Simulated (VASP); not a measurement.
# YSb (Fm-3m) in VASP: single point with PBEsol

Aim: the single point of YSb with PBEsol.

All numbers are computed with VASP 6.6.1; they aren't measurements. Logs are shortened: lines on timing, memory, paths and dates and some standing lists are left out, and cuts for length are marked.

## (1) The cell of the first run

It takes space group Fm-3m (No. 225, cubic). Conventional cell: a = 6.117 Å, b = 6.117 Å, c = 6.117 Å, α = 90.00°, β = 90.00°, γ = 90.00°. Y (site symmetry m-3m) has 6 Sb at 3.06 Å within 4.0 Å. Sb (site symmetry m-3m) has 6 Y at 3.06 Å within 4.0 Å.

## (2) Single point, PBEsol

INCAR reads:

```
PREC = Accurate
ENCUT = 500
EDIFF = 1E-6
ISMEAR = 0
SIGMA = 0.1
LREAL = F
LASPH = T
NELM = 120
ALGO = Normal
ISIF = 2
LWAVE = F
LCHARG = F
GGA = PS
NBANDS = 15
GGA_COMPAT = F
```

KPOINTS reads:

```
regular mesh
0
Gamma
  12 12 12
```

POSCAR reads:

```
YSb
1.0
    0.0000000000      3.0585135444      3.0585135444
    3.0585135444      0.0000000000      3.0585135444
    3.0585135444      3.0585135444      0.0000000000
Y Sb
1 1
Direct
    0.5000000000      0.5000000000      0.5000000000
    0.0000000000      0.0000000000      0.0000000000
```

Potentials or basis: VASP PAW PBE potentials, release 64 (Y_sv, Sb).

The run is started by

```bash
cat potpaw_PBE.64/Y_sv/POTCAR potpaw_PBE.64/Sb/POTCAR > POTCAR
mpirun -np 1 vasp_std > vasp.out
```

OUTCAR:

```text
PREC = Accurate
   ENCUT = 500
   EDIFF = 1E-6
   ISMEAR = 0
   LREAL = F
   LASPH = T
   NELM = 120
   ISIF = 2
   GGA = PS

 ion  position               nearest neighbor table
   1  0.500  0.500  0.500-   2 3.06   2 3.06   2 3.06   2 3.06   2 3.06   2 3.06
   2  0.000  0.000  0.000-   1 3.06   1 3.06   1 3.06   1 3.06   1 3.06   1 3.06

  LATTYP: Found a face centered cubic cell.
 ALAT       =     6.1170270888

  Lattice vectors:

 A1 = (   0.0000000000,   3.0585135444,   3.0585135444)
 A2 = (   3.0585135444,   0.0000000000,   3.0585135444)
 A3 = (   3.0585135444,   3.0585135444,   0.0000000000)

Analysis of symmetry for initial positions (statically):
=====================================================================
 Subroutine PRICEL returns:
 Original cell was already a primitive cell.

 Routine SETGRP: Setting up the symmetry group for a
 face centered cubic supercell.

 Subroutine GETGRP returns: Found 48 space group operations
 (whereof 48 operations were pure point group operations)
 out of a pool of 48 trial point group operations.

The static configuration has the point symmetry O_h .

Analysis of symmetry for dynamics (positions and initial velocities):
=====================================================================
 Subroutine PRICEL returns:
 Original cell was already a primitive cell.

 Routine SETGRP: Setting up the symmetry group for a
 face centered cubic supercell.

 Subroutine GETGRP returns: Found 48 space group operations
 (whereof 48 operations were pure point group operations)
 out of a pool of 48 trial point group operations.

The dynamic configuration has the point symmetry O_h .

 Subroutine INISYM returns: Found 48 space group operations
 (whereof 48 operations are pure point group operations),
 and found     1 'primitive' translations

----------------------------------------------------------------------------------------

                                     Primitive cell

  volume of cell :      57.2218

  direct lattice vectors                    reciprocal lattice vectors
     0.000000000  3.058513544  3.058513544    -0.163478106  0.163478106  0.163478106
     3.058513544  0.000000000  3.058513544     0.163478106 -0.163478106  0.163478106
     3.058513544  3.058513544  0.000000000     0.163478106  0.163478106 -0.163478106

  length of vectors
     4.325391335  4.325391335  4.325391335     0.283152385  0.283152385  0.283152385

  position of ions in fractional coordinates (direct lattice)
     0.500000000  0.500000000  0.500000000
     0.000000000  0.000000000  0.000000000

  ion indices of the primitive-cell ions
   primitive index   ion index
[... 87 lines left out ...]
   EMIN   =  10.00;   EMAX   =-10.00  energy-range for DOS
   EFERMI =   0.00;   METHOD = LEGACY
   ISMEAR =     0;   SIGMA  =   0.10  broadening in eV -4-tet -1-fermi 0-gaus
   EFERMI_NEDOS =   21; number of points for ismear=-14 and -15
   IALGO  =     38    algorithm
   IMIX   =      4    mixing-type and parameters
     AMIX     =   0.40;   BMIX     =  1.00
     AMIX_MAG =   1.60;   BMIX_MAG =  1.00
  volume/ion in A,a.u.               =      28.61       193.08
  Fermi-wavevector in a.u.,A,eV,Ry     =   1.070519  2.022988 15.592428  1.146011
  Thomas-Fermi vector in A             =   2.206232
   LORBIT       =      0    0 simple, 1 ext, 2 COOP (PROOUT), +10 PAW based schemes
   GGA     = PS    functional components
   LHFCALC =     F    Hartree Fock is set to
   AEXX    =    0.0000 exact exchange contribution
   IVDW    =     0    specifies the selected vdW correction
   LEPSILON=     F    determine dielectric tensor
   LRPA    =     F    only Hartree local field effects (RPA)
 non-spin polarized calculation
 Gauss-broadening in eV      SIGMA  =   0.10
  energy-cutoff  :      500.00
  volume of cell :       57.22
 maximum number of plane-waves:      1475
   NGX = 15   NGY = 15   NGZ = 15

 number of electron      16.0000000 magnetization

 Free energy of the ion-electron system (eV)
  ---------------------------------------------------
  ext. energy  EPLUGINS =         0.00000000
  ---------------------------------------------------
  free energy    TOTEN  =       -13.77983494 eV

  energy without entropy =      -13.77844767  energy(sigma->0) =      -13.77914131

 E-fermi :   5.2631     XC(G=0):  -9.9427

 val. band max:        5.2378380553   @ k =   0.5000   0.4167   0.0000
 cond. band min:       5.3530132373   @ k =   0.4167   0.3333   0.0000
 fundamental gap:      0.1151751820
 Fermi energy:         5.2630761620

 k-point     1 :       0.0000    0.0000    0.0000
  band No.  band energies     occupation
      1     -37.3863      2.00000
      2     -17.3812      2.00000
      3     -17.3812      2.00000
      4     -17.3812      2.00000
      5      -4.7170      2.00000
      6       6.0877      0.00000
      7       6.0877      0.00000
      8       6.0877      0.00000
      9       6.3407      0.00000
     10       6.3407      0.00000
     11       6.3407      0.00000
     12       7.0126      0.00000
     13       7.0126      0.00000
     14       9.4422      0.00000
[... 401 lines left out ...]
      2     -17.4888      2.00000
      3     -17.4085      2.00000
      4     -17.3908      2.00000
      5      -3.1844      2.00000
      6       1.3246      2.00000
      7       3.2025      2.00000
      8       3.5326      2.00000
      9       7.7790      0.00000
     10       8.1049      0.00000
     11       8.1827      0.00000
     12       9.8113      0.00000
     13      10.3920      0.00000
     14      11.0041      0.00000
     15      13.2813      0.00000

 [... further k-points ...]

------------------------ aborting loop because EDIFF is reached ----------------------------------------

  FORCE on cell =-STRESS in cart. coord.  units (eV):
  Direction    XX          YY          ZZ          XY          YZ          ZX
  --------------------------------------------------------------------------------------
  -------------------------------------------------------------------------------------
  Total        0.0235028      0.0235028      0.0235028      0.0000000     -0.0000000     -0.0000000
  in kB        0.6580660      0.6580660      0.6580660      0.0000000     -0.0000000     -0.0000000
  external PRESSURE =       0.6580660 kB  Pullay stress =       0.0000000 kB

 VOLUME and BASIS-vectors are now :
 -----------------------------------------------------------------------------
  energy-cutoff  :      500.00
  volume of cell :       57.22
      direct lattice vectors                 reciprocal lattice vectors
     0.000000000  3.058513544  3.058513544    -0.163478106  0.163478106  0.163478106
     3.058513544  0.000000000  3.058513544     0.163478106 -0.163478106  0.163478106
     3.058513544  3.058513544  0.000000000     0.163478106  0.163478106 -0.163478106

 POSITION                                       TOTAL-FORCE (eV/Angst)
 -----------------------------------------------------------------------------------
      3.05851      3.05851      3.05851        -0.000000      0.000000      0.000000
      0.00000      0.00000      0.00000         0.000000     -0.000000     -0.000000
 -----------------------------------------------------------------------------------
    total drift:                               -0.000000     -0.000000      0.000000

  FREE ENERGIE OF THE ION-ELECTRON SYSTEM (eV)
  ---------------------------------------------------
  free  energy   TOTEN  =       -13.7798349444 eV

  energy  without entropy=      -13.7784476711  energy(sigma->0) =      -13.77914131
```

OSZICAR:

```text
N       E                     dE             d eps       ncg     rms          rms(c)
DAV:   1     0.511139352348E+02    0.51114E+02   -0.68028E+03  2176   0.902E+02
DAV:   2    -0.104314259540E+02   -0.61545E+02   -0.57989E+02  2865   0.201E+02
DAV:   3    -0.144463437607E+02   -0.40149E+01   -0.39684E+01  3715   0.361E+01
DAV:   4    -0.145599312388E+02   -0.11359E+00   -0.11355E+00  2682   0.530E+00
DAV:   5    -0.145616976265E+02   -0.17664E-02   -0.17663E-02  3044   0.648E-01    0.264E+01
DAV:   6    -0.138552486158E+02    0.70645E+00   -0.84381E-01  2386   0.537E+00    0.188E+01
DAV:   7    -0.138087037186E+02    0.46545E-01   -0.57832E-01  3026   0.447E+00    0.368E+00
DAV:   8    -0.137814496900E+02    0.27254E-01   -0.15744E-01  2342   0.249E+00    0.452E-01
DAV:   9    -0.137797895256E+02    0.16602E-02   -0.10018E-02  2391   0.714E-01    0.199E-01
DAV:  10    -0.137798253170E+02   -0.35791E-04   -0.44086E-04  2876   0.154E-01    0.198E-01
DAV:  11    -0.137798387616E+02   -0.13445E-04   -0.78362E-05  2595   0.789E-02    0.931E-02
DAV:  12    -0.137798357819E+02    0.29797E-05   -0.40370E-06  2905   0.171E-02    0.143E-02
DAV:  13    -0.137798349444E+02    0.83751E-06   -0.12137E-06  2469   0.579E-03
   1 F= -.13779835E+02 E0= -.13779141E+02  d E =-.138727E-02
```

stdout:

```text
POSCAR found type information on POSCAR Y Sb
 POSCAR found :  2 types and       2 ions
 scaLAPACK will be used
 -----------------------------------------------------------------------------
|                                                                             |
|                                                                             |
|     You enforced a specific xc type in the INCAR file but a different       |
|     I HOPE YOU KNOW WHAT YOU ARE DOING!                                     |
|                                                                             |
 -----------------------------------------------------------------------------

 LDA part: xc-table for (Slater+PW92), standard interpolation
 POSCAR, INCAR and KPOINTS ok, starting setup
 FFT: planning ... GRIDC
 FFT: planning ... GRID_SOFT
 FFT: planning ... GRID
 WAVECAR not read
 entering main loop
```

Run time: 39 s. Hardware: 1 thread of Intel Xeon (Emerald Rapids), shared host; peak memory 0.23 GiB.

Results:

```
Free energy            : -13.7798 eV
Pressure               : 0.1 GPa
Band gap on the k mesh : zero (bands 8 and 9 overlap by 1.36 eV)
```

Caveat: the PAW data sets were made with another functional, which shifts forces and pressure a little; spin-orbit coupling is left out, which moves the levels of the heavy elements.

The gap in the log of VASP goes by the Fermi energy; the results here count the filled bands.